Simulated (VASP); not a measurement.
# LiCl in VASP: notebook, part 2 of 3

VASP 6.6.1. The steps go on from the part before.

**4. Relaxation of the atoms, LDA (strain zz of -0.005)**

INCAR reads:

```
PREC = Accurate ; ENCUT = 520
EDIFF = 1E-6 ; ISMEAR = 0
SIGMA = 0.01 ; LREAL = False
LASPH = True ; NELM = 100
ALGO = Normal ; ISIF = 2
LWAVE = False ; LCHARG = False
GGA = CA ; IBRION = 2
NSW = 50 ; EDIFFG = -0.002
```

KPOINTS reads:

```
Automatic mesh
0
Gamma
  6 6 4
```

POSCAR reads:

```
LiCl
1.0
    3.7998588811      0.0000000003      0.0000000000
   -1.8999294408      3.2907743217      0.0000000000
    0.0000000000      0.0000000000      6.0080834638
Li Cl
2 2
Direct
    0.6666666667      0.3333333333      0.8789403620
    0.3333333333      0.6666666667      0.3789403620
    0.6666666667      0.3333333333      0.4960606380
    0.3333333333      0.6666666667      0.9960606380
```

Potentials or basis: VASP PAW LDA potentials, release 64 (Li_sv, Cl).

On the command line:

```sh
$ cat potpaw_LDA.64/Li_sv/POTCAR potpaw_LDA.64/Cl/POTCAR > POTCAR
$ mpirun -np 1 vasp_std > vasp.out
```

OUTCAR:

```text
PREC = Accurate
   ENCUT = 520
   EDIFF = 1E-6
   ISMEAR = 0
   LREAL = False
   LASPH = True
   NELM = 100
   ISIF = 2
   GGA = CA
   IBRION = 2
   NSW = 50
   EDIFFG = -0.002

 ion  position               nearest neighbor table
   1  0.667  0.333  0.879-   3 2.30   4 2.30   4 2.30   4 2.30
   2  0.333  0.667  0.379-   4 2.30   3 2.30   3 2.30   3 2.30
   3  0.667  0.333  0.496-   1 2.30   2 2.30   2 2.30   2 2.30
   4  0.333  0.667  0.996-   2 2.30   1 2.30   1 2.30   1 2.30

  LATTYP: Found a hexagonal cell.
 ALAT       =     3.7998588811
 C/A-ratio  =     1.5811333136

  Lattice vectors:

 A1 = (   3.7998588811,   0.0000000003,   0.0000000000)
 A2 = (  -1.8999294408,   3.2907743217,   0.0000000000)
 A3 = (   0.0000000000,   0.0000000000,   6.0080834638)

Analysis of symmetry for initial positions (statically):
=====================================================================
 Subroutine PRICEL returns:
 Original cell was already a primitive cell.

 Routine SETGRP: Setting up the symmetry group for a
 hexagonal supercell.

 Subroutine GETGRP returns: Found 12 space group operations
 (whereof  6 operations were pure point group operations)
 out of a pool of 24 trial point group operations.

The static configuration has the point symmetry C_3v.
 The point group associated with its full space group is C_6v.

Analysis of symmetry for dynamics (positions and initial velocities):
=====================================================================
 Subroutine PRICEL returns:
 Original cell was already a primitive cell.

 Routine SETGRP: Setting up the symmetry group for a
 hexagonal supercell.

 Subroutine GETGRP returns: Found 12 space group operations
 (whereof  6 operations were pure point group operations)
 out of a pool of 24 trial point group operations.

The dynamic configuration has the point symmetry C_3v.
 The point group associated with its full space group is C_6v.

 Subroutine INISYM returns: Found 12 space group operations
 (whereof  6 operations are pure point group operations),
 and found     1 'primitive' translations

----------------------------------------------------------------------------------------

                                     Primitive cell

  volume of cell :      75.1279

  direct lattice vectors                    reciprocal lattice vectors
     3.799858881  0.000000000  0.000000000     0.263167668  0.151939924  0.000000000
    -1.899929441  3.290774322  0.000000000    -0.000000000  0.303879848  0.000000000
     0.000000000  0.000000000  6.008083464     0.000000000  0.000000000  0.166442428

  length of vectors
     3.799858881  3.799858881  6.008083464     0.303879848  0.303879848  0.166442428

  position of ions in fractional coordinates (direct lattice)
     0.666666667  0.333333333  0.878940362
     0.333333333  0.666666667  0.378940362
     0.666666667  0.333333333  0.496060638
     0.333333333  0.666666667  0.996060638

  ion indices of the primitive-cell ions
   primitive index   ion index
                 1           1
                 2           2
                 3           3
                 4           4

----------------------------------------------------------------------------------------

 KPOINTS: Automatic mesh

Automatic generation of k-mesh.
 Grid dimensions read from file:
 generate k-points for:    6    6    4

 Generating k-lattice:

  Cartesian coordinates                     Fractional coordinates (reciprocal lattice)
     0.043861278  0.025323321  0.000000000     0.166666667  0.000000000  0.000000000
    -0.000000000  0.050646641  0.000000000     0.000000000  0.166666667  0.000000000
     0.000000000  0.000000000  0.041610607     0.000000000  0.000000000  0.250000000

  Length of vectors
     0.050646641  0.050646641  0.041610607

  Shift w.r.t. Gamma in fractional coordinates (k-lattice)
     0.000000000  0.000000000  0.000000000

 Subroutine IBZKPT returns following result:
 ===========================================

 Found     21 irreducible k-points:

 Following reciprocal coordinates:
            Coordinates               Weight
  0.000000  0.000000  0.000000      1.000000
  0.166667 -0.000000  0.000000      6.000000
  0.333333 -0.000000  0.000000      6.000000
  0.500000  0.000000  0.000000      3.000000
  0.166667  0.166667  0.000000      6.000000
  0.333333  0.166667  0.000000     12.000000
[... 13 lines left out ...]
  0.333333  0.166667  0.500000     12.000000
  0.333333  0.333333  0.500000      2.000000
   k-points           NKPTS =     21   k-points in BZ     NKDIM =     21   number of bands    NBANDS=     14
   number of dos      NEDOS =    301   number of ions     NIONS =      4
   total plane-waves  NPLWV =  37632
   dimension x,y,z NGX =    28 NGY =   28 NGZ =   48
   dimension x,y,z NGXF=    56 NGYF=   56 NGZF=   96
   ions per type =               2   2
   NGX,Y,Z   is equivalent  to a cutoff of  12.25, 12.25, 13.28 a.u.
   NGXF,Y,Z  is equivalent  to a cutoff of  24.50, 24.50, 26.56 a.u.
 SYSTEM =  unknown system
   PREC   = accura    normal or accurate (medium, high low for compatibility)
   ISTART =      0    job   : 0-new  1-cont  2-samecut
   ICHARG =      2    charge: 1-file 2-atom 10-const
   ISPIN  =      1    spin polarized calculation?
   LNONCOLLINEAR =      F non collinear calculations
   LSORBIT =      F    spin-orbit coupling
   LASPH  =      T    aspherical Exc in radial PAW
   ENCUT  =  520.0 eV  38.22 Ry    6.18 a.u.   7.07  7.07 11.17*2*pi/ulx,y,z
   NELM   =    100;   NELMIN=  2; NELMDL= -5     # of ELM steps
   EDIFF  = 0.1E-05   stopping-criterion for ELM
   LREAL  =      F    real-space projection
   EDIFFG = -.2E-02   stopping-criterion for IOM
   NSW    =     50    number of steps for IOM
   IBRION =      2    ionic relax: 0-MD 1-quasi-New 2-CG
   NFREE  =      1    steps in history (QN), initial steepest desc. (CG)
   ISIF   =      2    stress and relaxation
   ISYM   =      2    0-nonsym 1-usesym 2-fastsym
   POTIM  = 0.5000    time-step for ionic-motion
   TEBEG  =    0.0;   TEEND  =   0.0 temperature during run
   PSTRESS=    0.0 pullay stress
   NELECT =      20.0000    total number of electrons
   NUPDOWN=      -1.0000    fix difference up-down
   EMIN   =  10.00;   EMAX   =-10.00  energy-range for DOS
   EFERMI =   0.00;   METHOD = LEGACY
   ISMEAR =     0;   SIGMA  =   0.01  broadening in eV -4-tet -1-fermi 0-gaus
   EFERMI_NEDOS =   21; number of points for ismear=-14 and -15
   IALGO  =     38    algorithm
   IMIX   =      4    mixing-type and parameters
     AMIX     =   0.40;   BMIX     =  1.00
     AMIX_MAG =   1.60;   BMIX_MAG =  1.00
  volume/ion in A,a.u.               =      18.78       126.75
  Fermi-wavevector in a.u.,A,eV,Ry     =   1.053136  1.990138 15.090150  1.109095
  Thomas-Fermi vector in A             =   2.188246
   LORBIT       =      0    0 simple, 1 ext, 2 COOP (PROOUT), +10 PAW based schemes
   GGA     = CA    functional components
   LHFCALC =     F    Hartree Fock is set to
   AEXX    =    0.0000 exact exchange contribution
   IVDW    =     0    specifies the selected vdW correction
   LEPSILON=     F    determine dielectric tensor
   LRPA    =     F    only Hartree local field effects (RPA)
 conjugate gradient relaxation of ions
 non-spin polarized calculation
 Gauss-broadening in eV      SIGMA  =   0.01
  energy-cutoff  :      520.00
  volume of cell :       75.13
 maximum number of plane-waves:      2046
   NGX = 15   NGY = 15   NGZ = 23

--------------------------------------- Ionic step        1  -------------------------------------------

 number of electron      19.9999993 magnetization

 Free energy of the ion-electron system (eV)
  ---------------------------------------------------
  ext. energy  EPLUGINS =         0.00000000
  ---------------------------------------------------
  free energy    TOTEN  =       -16.05268251 eV

  energy without entropy =      -16.05268251  energy(sigma->0) =      -16.05268251

------------------------ aborting loop because EDIFF is reached ----------------------------------------

  FORCE on cell =-STRESS in cart. coord.  units (eV):
  Direction    XX          YY          ZZ          XY          YZ          ZX
  --------------------------------------------------------------------------------------
  -------------------------------------------------------------------------------------
  Total        0.0025980      0.0025980      0.1231313      0.0000000     -0.0000000     -0.0000000
  in kB        0.0554043      0.0554043      2.6258957      0.0000000     -0.0000000     -0.0000000
  external PRESSURE =       0.9122347 kB  Pullay stress =       0.0000000 kB
[... 61 lines left out ...]
  energy  without entropy=      -16.0527466653  energy(sigma->0) =      -16.05274667

--------------------------------------- Ionic step        3  -------------------------------------------

 number of electron      19.9999991 magnetization

 Free energy of the ion-electron system (eV)
  ---------------------------------------------------
  ext. energy  EPLUGINS =         0.00000000
  ---------------------------------------------------
  free energy    TOTEN  =       -16.05283013 eV

  energy without entropy =      -16.05283013  energy(sigma->0) =      -16.05283013

 E-fermi :  -0.6205     XC(G=0):  -8.5635

 val. band max:       -0.6739250685   @ k =   0.0000   0.0000   0.0000
 cond. band min:       5.1953987882   @ k =   0.0000   0.0000   0.0000
 fundamental gap:      5.8693238567
 Fermi energy:        -0.6204742958

 k-point     1 :       0.0000    0.0000    0.0000
  band No.  band energies     occupation
      1     -42.4423      2.00000
      2     -42.4392      2.00000
      3     -13.6391      2.00000
      4     -13.2100      2.00000
      5      -3.2215      2.00000
      6      -1.2369      2.00000
      7      -1.2369      2.00000
      8      -0.8172      2.00000
      9      -0.8172      2.00000
     10      -0.6739      2.00000
     11       5.1954      0.00000
     12       7.4379      0.00000
     13       8.9660      0.00000
     14       8.9660      0.00000
[... 369 lines left out ...]
  FREE ENERGIE OF THE ION-ELECTRON SYSTEM (eV)
  ---------------------------------------------------
  free  energy   TOTEN  =       -16.0528301331 eV

  energy  without entropy=      -16.0528301331  energy(sigma->0) =      -16.05283013

 reached required accuracy - stopping structural energy minimisation
```

CONTCAR:

```text
LiCl
   1.00000000000000
     3.7998588811000000    0.0000000003000000    0.0000000000000000
    -1.8999294408000000    3.2907743216999998    0.0000000000000000
     0.0000000000000000    0.0000000000000000    6.0080834638000002
  Li              Cl
     2     2
Direct
     0.6666666667000030    0.3333333332999970    0.8795628516338835
     0.3333333332999970    0.6666666667000030    0.3795628516338834
     0.6666666667000030    0.3333333332999970    0.4954381483661212
     0.3333333332999970    0.6666666667000030    0.9954381483661211

  0.00000000E+00  0.00000000E+00  0.00000000E+00
  0.00000000E+00  0.00000000E+00  0.00000000E+00
  0.00000000E+00  0.00000000E+00  0.00000000E+00
  0.00000000E+00  0.00000000E+00  0.00000000E+00
```

Run time: 26 s. Hardware: 1 thread of Intel Xeon Platinum 8259CL at 2.50GHz (Skylake/Cascade Lake), shared host; peak memory 0.16 GiB.

Results:

| Quantity | Value |
| --- | --- |
| Free energy | -16.0528 eV |
| Energy gained by relaxing | 0.0 meV/atom |
| Ionic steps | 3 |
| Band gap on the k mesh | 5.87 eV |

Step by step:
```tsv
step	energy change (eV)	largest force (eV/Å)	pressure (GPa)
1	0.0000	0.0194	0.09
2	-0.0001	0.0147	0.08
3	-0.0001	0.0006	0.08
```

Final structure:
```yaml
crystal:
  lattice:
    - [3.79986, 0.00000, 0.00000]
    - [-1.89993, 3.29077, 0.00000]
    - [0.00000, 0.00000, 6.00808]
  atoms:
    - { symbol: Li, position: [0.66667, 0.33333, 0.87956] }
    - { symbol: Li, position: [0.33333, 0.66667, 0.37956] }
    - { symbol: Cl, position: [0.66667, 0.33333, 0.49544] }
    - { symbol: Cl, position: [0.33333, 0.66667, 0.99544] }
```

Levels at points of the mesh, in eV from the valence-band top:
```tsv
k point	band 8	band 9	band 10	band 11	band 12	band 13
(0.00, 0.00, 0.00)	-0.14	-0.14	0.00	5.87	8.11	9.64
(0.50, 0.00, 0.00)	-1.20	-0.76	-0.47	7.55	7.63	9.06
(0.00, 0.00, 0.50)	-0.36	-0.36	-0.36	7.24	7.24	9.88
(0.50, 0.00, 0.50)	-0.86	-0.73	-0.73	7.03	7.03	9.71
```

Caveat: the cell differs from its parent crystal (strain zz of -0.005); the cutoff is under 1.25 times the usual one of these potentials, so pressure, stress and relaxed cells hold a basis-set (Pulay) error. A k mesh can miss the band edges.

(Continued in part 3 of 3.)
